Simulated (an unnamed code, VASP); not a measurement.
# Cross-check of TlCl between VASP and the unnamed code, part 2 of 2

Wanted: the spread between two codes on one cell, functional and k mesh. The cell is taken from a series of VASP runs on this material, whose earlier steps may have relaxed, scaled or displaced it; both programs get it as it stands. Other levels of theory on this material are compared in a session of their own.

VASP 6.6.1 and the unnamed code.

So far. Step 2 (VASP: band structure, LDA, spin-orbit coupling): The run ends at a pressure of -3.34 GPa.

## Step 3: unnamed code: band structure, LDA, spin-orbit coupling

Level of this step: the unnamed code beside VASP: Kohn-Sham DFT, plane waves, LDA, spin-orbit coupling (unnamed code).

The unnamed code runs on its fully relativistic PAW (standard-fr) files.

The same cell, functional (in two slightly different forms), mesh and smearing now go to the unnamed code, which takes its cutoff from its data sets.

Input file input.yaml:

```yaml
crystal:
  lattice:
    - [3.834, 0.0, 0.0]
    - [0.0, 3.834, 0.0]
    - [0.0, 0.0, 3.834]
  atoms:
    - { symbol: Tl, position: [0.0, 0.0, 0.0] }
    - { symbol: Cl, position: [0.5, 0.5, 0.5] }
hamiltonian:
  xc: lda
  pseudopotentials: { kind: paw_fr }
magnetization:
  noncollinear: true
  spin_orbit: true
kpoints:
  mp_grid: { grid: [8, 8, 8] }
  band_path:
    path:
      - [0.0, 0.0, 0.0]
      - [0.0, 0.1, 0.0]
      - [0.0, 0.2, 0.0]
      - [0.0, 0.3, 0.0]
      - [0.0, 0.43333, 0.0]
      - [0.0, 0.5, 0.0]
      - [0.1, 0.5, 0.0]
      - [0.2, 0.5, 0.0]
      - [0.33333, 0.5, 0.0]
      - [0.43333, 0.5, 0.0]
      - [0.5, 0.5, 0.0]
      - [0.36667, 0.36667, 0.0]
      - [0.26667, 0.26667, 0.0]
      - [0.16667, 0.16667, 0.0]
      - [0.06667, 0.06667, 0.0]
      - [0.03333, 0.03333, 0.03333]
      - [0.13333, 0.13333, 0.13333]
      - [0.23333, 0.23333, 0.23333]
      - [0.33333, 0.33333, 0.33333]
      - [0.46667, 0.46667, 0.46667]
      - [0.5, 0.5, 0.5]
      - [0.46667, 0.5, 0.46667]
      - [0.36667, 0.5, 0.36667]
      - [0.23333, 0.5, 0.23333]
      - [0.13333, 0.5, 0.13333]
      - [0.03333, 0.5, 0.03333]
      - [0.5, 0.5, 0.03333]
      - [0.5, 0.5, 0.16667]
      - [0.5, 0.5, 0.26667]
      - [0.5, 0.5, 0.36667]
      - [0.5, 0.5, 0.5]
    npoints: 1
scf:
  occupations: { method: gaussian, width: 0.02 }
  n_extra_bands: 14
output:
  forces: true
  stress: true
  eigenvalues: true
  write_density: true
  write_potential: true
  elf: true
  volumetric_format: npy
```

The run is started by

```bash
> dft run input.yaml --threads 2 --pin off --max-ram 4608MiB --backend cpu --events-out ev --progress --plain --runs-dir out
```

Numbers of over 12 decimals in the logs are rounded to 6 here.

Output:

```text
scf.n_extra_bands = 14 over 20 filled bands (N_el = 20.0): the run solves 34 bands
Engine: dft, aarch64-unknown-linux-gnu
Pseudopotentials: kind: paw_fr
Pseudopotential: Tl, paw_fr, valence charge 13, recommended cutoff 420 eV (normal), Tl.paw#standard-fr
Pseudopotential: Cl, paw_fr, valence charge 7, recommended cutoff 420 eV (normal), Cl.paw#standard-fr
Functional definition: SPW92
  exchange = slater_x
  correlation = pw_c
non-collinear run that drives no moment, with spin-orbit: no starting moment large enough to seed its density (crystal.atoms[].spin), no starting occupations that ask for one, no magnetisation constraint and no magnetic field, so the semilocal B_xc is pinned to zero
Crystal: 2 atoms, lattice volume = 56.358 Å³
Basis set: ecut = 420 eV, 1141 PW (Γ)
Bands: 34, of which v1, the nominal top of the filled ones, is band 20 counted from 1 (19 counted from 0)
Symmetry: 48 space group operations + 48 with time reversal
Magnetic group: BNS 221.93 (UNI 1595), of the structure as read, at distance tolerance 3.8e-5 Å
k-points: 35 of 512
Projection manifold: j_resolved (fully-relativistic pseudo-atomic orbitals)
Non-local potential: Tl, projectors of the file, l = 0: 2, l = 1: 4, l = 2: 4, l = 3: 2
Non-local potential: Cl, projectors of the file, l = 0: 2, l = 1: 4, l = 2: 4
PAW form: soft (Blöchl's): semilocal exchange-correlation on the pseudo side does not see the compensation charge
PAW frozen core: Tl, regenerated for the run's functional, and the local potential with it (the file was generated under x = pbe(κ = 0.804, μ = 0.219515), c = pbe(β = 0.066725))
PAW frozen core: Cl, regenerated for the run's functional, and the local potential with it (the file was generated under x = pbe(κ = 0.804, μ = 0.219515), c = pbe(β = 0.066725))
PAW one-centre angular grid: Tl, 590 points (default); XC on 64 Gauss nodes
PAW one-centre angular grid: Cl, 110 points (default); XC on 64 Gauss nodes
Initial density: superposition of atomic densities (chi_scale 0.1, normalization cell, long waves kept (reshape's long-wave potential 0.00 eV rms))
Initial wavefunctions: pseudopotential atomic-orbital guess
Functional: x = slater, c = lda
SCF iter   1: F=—  HF=-12227.070836 eV  |F-HF|=—  |Δ(HF+E_count)|=         —  Δρ=4.48e-2  dr2=2.21e0  dr2_m=0.00e0 (ungated)  ethr=3.10e-3  |M|=0.00e0 ∫|m|=0.00e0 μB  |m|>n=0.0e0 m-floor=0.0e0 τ_xc=0.0e0  β_m=0.30  ⟨swp⟩=7.4  Hψ=3090  notcnv=0  defer=68
preconditioner: auto → none  [insulator: Δε(μ)=0.373 eV  Ē_g=16.411 eV  σ=0.020 eV  W_gap=1.00  n_scr=6 (ndim 8)  ℏωp=22.1 eV  f_vac=0.000  D(μ)=0.00/eV (n_scr^D=0)  ε∞_Penn≈2.8]
SCF iter   2: F=—  HF=-12226.396461 eV  |F-HF|=—  |Δ(HF+E_count)|=   6.74e-1  Δρ=9.98e-3  dr2=7.29e-2  dr2_m=0.00e0 (ungated)  ethr=3.10e-3  |M|=0.00e0 ∫|m|=0.00e0 μB  |m|>n=0.0e0 m-floor=0.0e0 τ_xc=0.0e0  β_m=0.32  ⟨swp⟩=3.3  Hψ=1239  notcnv=0  defer=256
SCF iter   3: F=—  HF=-12226.374221 eV  |F-HF|=—  |Δ(HF+E_count)|=   2.22e-2  Δρ=5.15e-3  dr2=1.21e-2  dr2_m=0.00e0 (ungated)  ethr=3.64e-4  |M|=0.00e0 ∫|m|=0.00e0 μB  |m|>n=0.0e0 m-floor=0.0e0 τ_xc=0.0e0  β_m=0.46  ⟨swp⟩=3.0  Hψ=1096  notcnv=0  defer=256
SCF iter   4: F=—  HF=-12226.372820 eV  |F-HF|=—  |Δ(HF+E_count)|=   1.40e-3  Δρ=1.75e-3  dr2=8.11e-4  dr2_m=0.00e0 (ungated)  ethr=6.05e-5  |M|=0.00e0 ∫|m|=0.00e0 μB  |m|>n=0.0e0 m-floor=0.0e0 τ_xc=0.0e0  β_m=0.62  ⟨swp⟩=2.0  Hψ=897  notcnv=0  defer=256
SCF iter   5: F=—  HF=-12226.373093 eV  |F-HF|=—  |Δ(HF+E_count)|=   2.73e-4  Δρ=9.45e-5  dr2=3.07e-6  dr2_m=0.00e0 (ungated)  ethr=4.05e-6  |M|=0.00e0 ∫|m|=0.00e0 μB  |m|>n=0.0e0 m-floor=0.0e0 τ_xc=0.0e0  β_m=0.73  ⟨swp⟩=2.5  Hψ=819  notcnv=0  defer=256
SCF iter   6: F=—  HF=-12226.373093 eV  |F-HF|=—  |Δ(HF+E_count)|=   3.96e-7  Δρ=1.50e-5  dr2=1.45e-7  dr2_m=0.00e0 (ungated)  ethr=1.54e-8  |M|=0.00e0 ∫|m|=0.00e0 μB  |m|>n=0.0e0 m-floor=0.0e0 τ_xc=0.0e0  β_m=0.84  ⟨swp⟩=2.0  Hψ=817  notcnv=0  defer=256
SCF iter   7: F=-12226.373093 eV  HF=-12226.373093 eV  |F-HF|=6.98e-10  |Δ(HF+E_count)|=   5.46e-8  Δρ=1.13e-6  dr2=8.13e-10  dr2_m=0.00e0 (ungated)  ethr=5.00e-10  |M|=0.00e0 ∫|m|=0.00e0 μB  |m|>n=0.0e0 m-floor=0.0e0 τ_xc=0.0e0  ⟨swp⟩=15.1  Hψ=4227  notcnv=0
SCF 1 converged in 7 iterations: F = -12226.373093 eV  dr2 = 8.13e-10
  greatest PAW one-centre occupation: 0.965 electrons in one spin orbital (limit 2), on the Tl atom at site 0 (counted from 0), in its partial waves of l = 2
NSCF: frozen V_eff on 31 k-points
SCF converged after 7 iterations
Magnetization: |M| = 0.0000 μB,  M = (+0.0000, +0.0000, +0.0000) μB
Absolute magnetization: 0.0000 μB (∫|m|)
  site 0: m = (+0.0000, +0.0000, +0.0000) μB, |m| = 0.0000 μB  (R = 1.37 Å)
  site 1: m = (+0.0000, +0.0000, +0.0000) μB, |m| = 0.0000 μB  (R = 1.37 Å)
Free energy (F): -12226.373093 eV
Harris-Foulkes:  -12226.373093 eV  (|F-HF|=6.98e-10)
Internal energy: -12226.373093 eV  (E = F + TS)
E sigma→0 (E₀):  -12226.373093 eV
Fermi energy:    5.568310 eV
--- Per-component energies (eV) ---
  E_band       = -44.733454
  E_kinetic    = 491.187933
  E_local      = -1192.294515  (includes V_loc(G=0)·N_el)
  E_nonlocal   = 351.228157
  E_hartree    = 418.827665
  E_xc         = -334.162263
  E_vxc        = -263.650357  (∫ρ·V_xc dr)
  E_paw        = -10525.627217  (= ΣΔE_a)
  E_vpaw       = -268.860479  (= ΣTr[D̂ρ^β])
  E_aug_tail   = 0.000132  (compensation charges beyond the density's cutoff)
  E_ewald      = -1435.613851
  E_core_change = 0.080867  (= ΣΔE_core)
  E_smearing   = -0.000000  (= −TS)
  E_closure    = -0.000000  (closes the sum)
  Σ components = -12226.373093   (vs F -12226.373093, Δ=0.00e0)
--- Forces (eV/Å), atoms counted from 1 ---
  atom   1  Tl     0.00000000    -0.00000000    -0.00000000
  atom   2  Cl     0.00000000     0.00000000    -0.00000000
  max |Σ_I F_I| component: 8.15e-30 eV/Å
--- Stress (GPa, compression-positive) ---
       -3.348356      -0.000000       0.000000
       -0.000000      -3.348356       0.000000
        0.000000       0.000000      -3.348356
  P = ⅓ Tr σ = -3.3484 GPa (-33.484 kbar)
--- Band table (eV; the first three rows and the last of 35) ---
  k-point 0: bands = [... 16 lower, 3.3977, 3.3977, 3.3977, 3.3977, 10.9670, 10.9670, 12.4778, 12.4778, ... 10 higher]
  k-point 1: bands = [... 16 lower, 3.4587, 3.4587, 3.4975, 3.4975, 10.3262, 10.3262, 11.9328, 11.9328, ... 10 higher]
  k-point 2: bands = [... 16 lower, 3.6109, 3.6109, 3.8294, 3.8294, 8.8463, 8.8463, 11.2912, 11.2912, ... 10 higher]
  k-point 34: bands = [... 16 lower, 2.8649, 2.8649, 2.8649, 2.8649, 6.2701, 6.2701, 7.5578, 7.5578, ... 10 higher]
```

The job ended after 13 s (2 threads of Arm Neoverse V1, shared host; peak memory 0.46 GiB; 25 s of CPU time).

## Step 4: Differences

Known differences besides the potentials themselves: spin-orbit coupling enters by fully relativistic files in the unnamed code and inside the spheres in VASP; the two LDA forms differ slightly; the cutoff is 420 eV in the unnamed code and 400 eV in VASP; VASP's log shows a relativistic correction to its local exchange, the unnamed code's none. Total energies have different zeros and are not compared.

Compared:

| quantity | unnamed code | VASP | difference |
| --- | --- | --- | --- |
| pressure (GPa) | -3.35 | -3.34 | -0.01 |
| gap over the path points (eV) | 1.404 | 1.492 | -0.089 |

Levels at points of the path, from each program's valence-band top (eV; 8 filled, then empty):

| k (reciprocal lattice) | unnamed code | VASP |
| --- | --- | --- |
| 0.000 0.000 0.000 | -4.67 -4.67 -1.68 -1.68 -1.47 -1.47 -1.47 -1.47 6.10 6.10 7.61 7.61 7.61 7.61 | -4.67 -4.67 -1.68 -1.68 -1.49 -1.49 -1.49 -1.49 6.28 6.28 7.62 7.62 7.62 7.62 |
| 0.000 0.100 0.000 | -4.76 -4.76 -1.62 -1.62 -1.43 -1.43 -1.41 -1.41 5.68 5.68 7.21 7.21 7.67 7.67 | -4.76 -4.76 -1.63 -1.63 -1.45 -1.45 -1.42 -1.42 5.82 5.82 7.23 7.23 7.68 7.68 |
| 0.000 0.200 0.000 | -4.99 -4.99 -1.48 -1.48 -1.32 -1.32 -1.20 -1.20 4.61 4.61 6.67 6.67 7.75 7.75 | -4.99 -4.99 -1.49 -1.49 -1.34 -1.34 -1.21 -1.21 4.69 4.69 6.73 6.73 7.75 7.75 |
| 0.000 0.300 0.000 | -5.26 -5.26 -1.32 -1.32 -1.19 -1.19 -0.83 -0.83 3.35 3.35 6.21 6.21 7.32 7.32 | -5.26 -5.26 -1.33 -1.33 -1.20 -1.20 -0.84 -0.84 3.40 3.40 6.29 6.29 7.32 7.32 |
| 0.000 0.433 0.000 | -5.50 -5.50 -1.15 -1.15 -1.05 -1.05 -0.17 -0.17 1.96 1.96 5.81 5.81 6.91 6.91 | -5.51 -5.51 -1.17 -1.17 -1.06 -1.06 -0.17 -0.17 1.99 1.99 5.89 5.89 6.92 6.92 |
| 0.000 0.500 0.000 | -5.54 -5.54 -1.13 -1.13 -1.02 -1.02 0.00 0.00 1.69 1.69 5.75 5.75 6.86 6.86 | -5.55 -5.55 -1.15 -1.15 -1.04 -1.04 0.00 0.00 1.72 1.72 5.84 5.84 6.86 6.86 |
| 0.100 0.500 0.000 | -5.45 -5.45 -1.38 -1.38 -1.07 -1.07 -0.18 -0.18 2.02 2.02 5.66 5.66 6.79 6.79 | -5.46 -5.46 -1.40 -1.40 -1.08 -1.08 -0.18 -0.18 2.05 2.05 5.74 5.74 6.80 6.80 |
| 0.200 0.500 0.000 | -5.18 -5.18 -1.97 -1.97 -1.06 -1.06 -0.69 -0.69 2.72 2.72 5.34 5.34 6.94 6.94 | -5.18 -5.18 -1.99 -1.99 -1.08 -1.08 -0.69 -0.69 2.75 2.75 5.38 5.38 6.97 6.97 |
| 0.333 0.500 0.000 | -4.53 -4.53 -2.69 -2.69 -1.75 -1.75 -1.04 -1.04 3.65 3.65 4.98 4.98 7.59 7.59 | -4.53 -4.53 -2.71 -2.71 -1.75 -1.75 -1.06 -1.06 3.71 3.71 4.99 4.99 7.63 7.63 |
| 0.433 0.500 0.000 | -3.85 -3.85 -3.01 -3.01 -2.63 -2.63 -1.04 -1.04 4.03 4.03 5.03 5.03 8.12 8.12 | -3.85 -3.85 -3.02 -3.02 -2.64 -2.64 -1.05 -1.05 4.11 4.11 5.01 5.01 8.17 8.17 |

Among the levels compared at these points, filled levels agree within 24 meV and empty ones within 174 meV. The unnamed code's pressure holds a Pulay correction of 0.02 GPa; VASP's holds none.

## Step 5: Outcome

```
difference in gap over the path points (band structure, LDA, spin-orbit coupling) : -0.089 eV
```

In words: The difference in gap over the path points is -0.089 eV (band structure, LDA, spin-orbit coupling), beyond the 0.08 eV picked in this series as the mark of a large difference. 8 further runs of this series are not shown here. Such differences can come from data sets, numerical settings and the points named under the comparisons, not from the functional's error against experiment.

[Lines on the potential files, build, host, timing and source positions are cut from VASP's logs without a mark.]

[Logs are printed without paths, hosts, clocks, repeated set-up lines and the standing remarks that a program may print on its own settings, such as how far it seeks lower states.]

[Hosts, paths, dates, database ids (printed as entryN), source tags and the programs' standing remarks are cut or masked in the printed files.]
